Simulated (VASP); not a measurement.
# GaIr (Pm-3m) in VASP: further runs

Runs on GaIr. Level: PBEsol. Tasks: single point.

Everything below comes from runs of VASP 6.6.1. Logs are shortened: lines on timing, memory, paths and dates and some standing lists are left out, and cuts for length are marked.

## Step 1: The cell of the first run

It takes space group Pm-3m (No. 221, cubic). The conventional cell has a = 2.943 Å, b = 2.943 Å, c = 2.943 Å, α = 90.00°, β = 90.00°, γ = 90.00°. Within 3.4 Å of Ga (site symmetry m-3m) lie 8 Ir at 2.55 Å and 6 Ga at 2.94 Å. Within 3.4 Å of Ir (site symmetry m-3m) lie 8 Ga at 2.55 Å and 6 Ir at 2.94 Å.

## Step 2: Single point, PBEsol (volume scaled by 0.94)

File INCAR:

```
PREC = Accurate
ENCUT = 520
EDIFF = 1E-7
ISMEAR = -1
SIGMA = 0.05
LREAL = F
LASPH = T
NELM = 60
ALGO = Normal
ISIF = 2
LWAVE = F
LCHARG = F
GGA = PS
NBANDS = 18
```

File KPOINTS:

```
Automatic mesh
0
Gamma
  12 12 12
```

File POSCAR:

```
GaIr
1.0
    2.9426766706      0.0000000000      0.0000000000
    0.0000000000      2.9426766706      0.0000000000
    0.0000000000      0.0000000000      2.9426766706
Ga Ir
1 1
Direct
    0.0000000000      0.0000000000      0.0000000000
    0.5000000000      0.5000000000      0.5000000000
```

Potentials or basis: VASP PAW PBE potentials, release 64 (Ga_d, Ir).

Started as:

```console
$ cat potpaw_PBE.64/Ga_d/POTCAR potpaw_PBE.64/Ir/POTCAR > POTCAR
$ mpirun -np 1 vasp_std > vasp.out
```

OUTCAR:

```text
PREC = Accurate
   ENCUT = 520
   EDIFF = 1E-7
   ISMEAR = -1
   LREAL = F
   LASPH = T
   NELM = 60
   ISIF = 2
   GGA = PS

 ion  position               nearest neighbor table
   1  0.000  0.000  0.000-   2 2.55   2 2.55   2 2.55   2 2.55   2 2.55   2 2.55   2 2.55   2 2.55

   2  0.500  0.500  0.500-   1 2.55   1 2.55   1 2.55   1 2.55   1 2.55   1 2.55   1 2.55   1 2.55

  LATTYP: Found a simple cubic cell.
 ALAT       =     2.9426766706

  Lattice vectors:

 A1 = (   2.9426766706,   0.0000000000,   0.0000000000)
 A2 = (   0.0000000000,   2.9426766706,   0.0000000000)
 A3 = (   0.0000000000,   0.0000000000,   2.9426766706)

Analysis of symmetry for initial positions (statically):
=====================================================================
 Subroutine PRICEL returns:
 Original cell was already a primitive cell.

 Routine SETGRP: Setting up the symmetry group for a
 simple cubic supercell.

 Subroutine GETGRP returns: Found 48 space group operations
 (whereof 48 operations were pure point group operations)
 out of a pool of 48 trial point group operations.

The static configuration has the point symmetry O_h .

Analysis of symmetry for dynamics (positions and initial velocities):
=====================================================================
 Subroutine PRICEL returns:
 Original cell was already a primitive cell.

 Routine SETGRP: Setting up the symmetry group for a
 simple cubic supercell.

 Subroutine GETGRP returns: Found 48 space group operations
 (whereof 48 operations were pure point group operations)
 out of a pool of 48 trial point group operations.

The dynamic configuration has the point symmetry O_h .

 Subroutine INISYM returns: Found 48 space group operations
 (whereof 48 operations are pure point group operations),
 and found     1 'primitive' translations

----------------------------------------------------------------------------------------

                                     Primitive cell

  volume of cell :      25.4817

  direct lattice vectors                    reciprocal lattice vectors
     2.942676671  0.000000000  0.000000000     0.339826665  0.000000000  0.000000000
     0.000000000  2.942676671  0.000000000     0.000000000  0.339826665  0.000000000
     0.000000000  0.000000000  2.942676671     0.000000000  0.000000000  0.339826665

  length of vectors
     2.942676671  2.942676671  2.942676671     0.339826665  0.339826665  0.339826665

  position of ions in fractional coordinates (direct lattice)
     0.000000000  0.000000000  0.000000000
     0.500000000  0.500000000  0.500000000

  ion indices of the primitive-cell ions
   primitive index   ion index
                 1           1
                 2           2

----------------------------------------------------------------------------------------

 KPOINTS: Automatic mesh

Automatic generation of k-mesh.
 Grid dimensions read from file:
 generate k-points for:   12   12   12

 Generating k-lattice:

  Cartesian coordinates                     Fractional coordinates (reciprocal lattice)
     0.028318889  0.000000000  0.000000000     0.083333333  0.000000000  0.000000000
     0.000000000  0.028318889  0.000000000     0.000000000  0.083333333  0.000000000
     0.000000000  0.000000000  0.028318889     0.000000000  0.000000000  0.083333333

  Length of vectors
     0.028318889  0.028318889  0.028318889

  Shift w.r.t. Gamma in fractional coordinates (k-lattice)
     0.000000000  0.000000000  0.000000000

 Subroutine IBZKPT returns following result:
 ===========================================

 Found     84 irreducible k-points:

 Following reciprocal coordinates:
            Coordinates               Weight
  0.000000  0.000000  0.000000      1.000000
  0.083333  0.000000  0.000000      6.000000
  0.166667  0.000000  0.000000      6.000000
  0.250000  0.000000  0.000000      6.000000
  0.333333  0.000000  0.000000      6.000000
  0.416667  0.000000  0.000000      6.000000
[... 16 lines left out ...]
  0.333333  0.333333  0.000000     12.000000
  0.416667  0.333333  0.000000     24.000000
 [... further k-points ...]
   k-points           NKPTS =     84   k-points in BZ     NKDIM =     84   number of bands    NBANDS=     18
   number of dos      NEDOS =    301   number of ions     NIONS =      2
   total plane-waves  NPLWV =  13824
   dimension x,y,z NGX =    24 NGY =   24 NGZ =   24
   dimension x,y,z NGXF=    48 NGYF=   48 NGZF=   48
   ions per type =               1   1
   NGX,Y,Z   is equivalent  to a cutoff of  13.56, 13.56, 13.56 a.u.
   NGXF,Y,Z  is equivalent  to a cutoff of  27.12, 27.12, 27.12 a.u.
 SYSTEM =  unknown system
   PREC   = accura    normal or accurate (medium, high low for compatibility)
   ISTART =      0    job   : 0-new  1-cont  2-samecut
   ICHARG =      2    charge: 1-file 2-atom 10-const
   ISPIN  =      1    spin polarized calculation?
   LNONCOLLINEAR =      F non collinear calculations
   LSORBIT =      F    spin-orbit coupling
   LASPH  =      T    aspherical Exc in radial PAW
   ENCUT  =  520.0 eV  38.22 Ry    6.18 a.u.   5.47  5.47  5.47*2*pi/ulx,y,z
   NELM   =     60;   NELMIN=  2; NELMDL= -5     # of ELM steps
   EDIFF  = 0.1E-06   stopping-criterion for ELM
   LREAL  =      F    real-space projection
   EDIFFG = 0.1E-05   stopping-criterion for IOM
   NSW    =      0    number of steps for IOM
   IBRION =     -1    ionic relax: 0-MD 1-quasi-New 2-CG
   NFREE  =      0    steps in history (QN), initial steepest desc. (CG)
   ISIF   =      2    stress and relaxation
   ISYM   =      2    0-nonsym 1-usesym 2-fastsym
   POTIM  = 0.5000    time-step for ionic-motion
   TEBEG  =    0.0;   TEEND  =   0.0 temperature during run
   PSTRESS=    0.0 pullay stress
   NELECT =      22.0000    total number of electrons
   NUPDOWN=      -1.0000    fix difference up-down
   EMIN   =  10.00;   EMAX   =-10.00  energy-range for DOS
   EFERMI =   0.00;   METHOD = LEGACY
   ISMEAR =    -1;   SIGMA  =   0.05  broadening in eV -4-tet -1-fermi 0-gaus
   EFERMI_NEDOS =   21; number of points for ismear=-14 and -15
   IALGO  =     38    algorithm
   IMIX   =      4    mixing-type and parameters
     AMIX     =   0.40;   BMIX     =  1.00
     AMIX_MAG =   1.60;   BMIX_MAG =  1.00
  volume/ion in A,a.u.               =      12.74        85.98
  Fermi-wavevector in a.u.,A,eV,Ry     =   1.558858  2.945814 33.062671  2.430038
  Thomas-Fermi vector in A             =   2.662301
   LORBIT       =      0    0 simple, 1 ext, 2 COOP (PROOUT), +10 PAW based schemes
   GGA     = PS    functional components
   LHFCALC =     F    Hartree Fock is set to
   AEXX    =    0.0000 exact exchange contribution
   IVDW    =     0    specifies the selected vdW correction
   LEPSILON=     F    determine dielectric tensor
   LRPA    =     F    only Hartree local field effects (RPA)
 non-spin polarized calculation
  energy-cutoff  :      520.00
  volume of cell :       25.48
 maximum number of plane-waves:       715
 NGX is ok and might be reduce to    24
   NGX = 11   NGY = 11   NGZ = 11

 number of electron      21.9999982 magnetization

 Free energy of the ion-electron system (eV)
  ---------------------------------------------------
  ext. energy  EPLUGINS =         0.00000000
  ---------------------------------------------------
  free energy    TOTEN  =       -13.84606859 eV

  energy without entropy =      -13.84123490  energy(sigma->0) =      -13.84365175

 E-fermi :  11.1179     XC(G=0): -14.0260

 val. band max:       11.0623655670   @ k =   0.5000   0.4167   0.0833
 cond. band min:      11.1330334006   @ k =   0.4167   0.4167   0.0000
 fundamental gap:      0.0706678336
 Fermi energy:        11.1179176477

 k-point     1 :       0.0000    0.0000    0.0000
  band No.  band energies     occupation
      1      -4.8206      2.00000
      2      -4.8206      2.00000
      3      -4.4902      2.00000
      4      -4.4902      2.00000
      5      -4.4902      2.00000
      6      -2.7688      2.00000
[... 10 lines left out ...]
     17      24.0864      0.00000
     18      29.3844      0.00000

 k-point     2 :       0.0833    0.0000    0.0000
  band No.  band energies     occupation
      1      -4.8141      2.00000
      2      -4.7998      2.00000
      3      -4.4940      2.00000
      4      -4.4940      2.00000
      5      -4.4873      2.00000
      6      -2.6199      2.00000
[... 10 lines left out ...]
     17      24.6121      0.00000
     18      29.4919      0.00000

 k-point     3 :       0.1667    0.0000    0.0000
  band No.  band energies     occupation
      1      -4.7964      2.00000
      2      -4.7435      2.00000
      3      -4.5045      2.00000
      4      -4.5045      2.00000
      5      -4.4796      2.00000
      6      -2.1795      2.00000
[... 10 lines left out ...]
     17      26.4795      0.00000
     18      29.4918      0.00000

 k-point     4 :       0.2500    0.0000    0.0000
  band No.  band energies     occupation
      1      -4.7720      2.00000
      2      -4.6680      2.00000
      3      -4.5186      2.00000
      4      -4.5186      2.00000
      5      -4.4690      2.00000
      6      -1.4672      2.00000
[... 375 lines left out ...]
      4      -4.5413      2.00000
      5      -4.4265      2.00000
      6       2.0142      2.00000
[... 10 lines left out ...]
     17      25.6244      0.00000
     18      26.9771      0.00000

 k-point    23 :       0.3333    0.3333    0.0000
  band No.  band energies     occupation
      1      -4.7199      2.00000
      2      -4.6809      2.00000
      3      -4.5946      2.00000
      4      -4.5508      2.00000
      5      -4.4301      2.00000
      6       1.1789      2.00000
[... 10 lines left out ...]
     17      25.6309      0.00000
     18      26.9955      0.00000

 k-point    24 :       0.4167    0.3333    0.0000
  band No.  band energies     occupation
      1      -4.7588      2.00000
      2      -4.6764      2.00000
      3      -4.6066      2.00000
      4      -4.5762      2.00000
      5      -4.3817      2.00000
      6       1.7075      2.00000
[... 10 lines left out ...]
     17      25.3576      0.00000
     18      27.2811      0.00000

 [... further k-points ...]

------------------------ aborting loop because EDIFF is reached ----------------------------------------

  FORCE on cell =-STRESS in cart. coord.  units (eV):
  Direction    XX          YY          ZZ          XY          YZ          ZX
  --------------------------------------------------------------------------------------
  -------------------------------------------------------------------------------------
  Total        3.7846425      3.7846425      3.7846425     -0.0000000      0.0000000     -0.0000000
  in kB      237.9621060    237.9621060    237.9621060     -0.0000000      0.0000000     -0.0000000
  external PRESSURE =     237.9621060 kB  Pullay stress =       0.0000000 kB

 VOLUME and BASIS-vectors are now :
 -----------------------------------------------------------------------------
  energy-cutoff  :      520.00
  volume of cell :       25.48
      direct lattice vectors                 reciprocal lattice vectors
     2.942676671  0.000000000  0.000000000     0.339826665  0.000000000  0.000000000
     0.000000000  2.942676671  0.000000000     0.000000000  0.339826665  0.000000000
     0.000000000  0.000000000  2.942676671     0.000000000  0.000000000  0.339826665

 POSITION                                       TOTAL-FORCE (eV/Angst)
 -----------------------------------------------------------------------------------
      0.00000      0.00000      0.00000         0.000000      0.000000      0.000000
      1.47134      1.47134      1.47134         0.000000      0.000000      0.000000
 -----------------------------------------------------------------------------------
    total drift:                                0.000000      0.000000     -0.000000

  FREE ENERGIE OF THE ION-ELECTRON SYSTEM (eV)
  ---------------------------------------------------
  free  energy   TOTEN  =       -13.8460685937 eV

  energy  without entropy=      -13.8412349000  energy(sigma->0) =      -13.84365175
```

Run time: 19 s. Hardware: 1 thread of Intel Xeon 6975P-C, shared host; peak memory 0.17 GiB.

What came out:

- Free energy: -13.8461 eV
- Pressure: 23.8 GPa
- Band gap on the k mesh: zero (band 11 reaches 11.64 eV, above the bottom of band 12 at 10.87 eV)

Caveat: the PAW data sets were made with another functional, which shifts forces and pressure a little; spin-orbit coupling is left out, which moves the levels of the heavy elements.

[end of part 1 of 3]
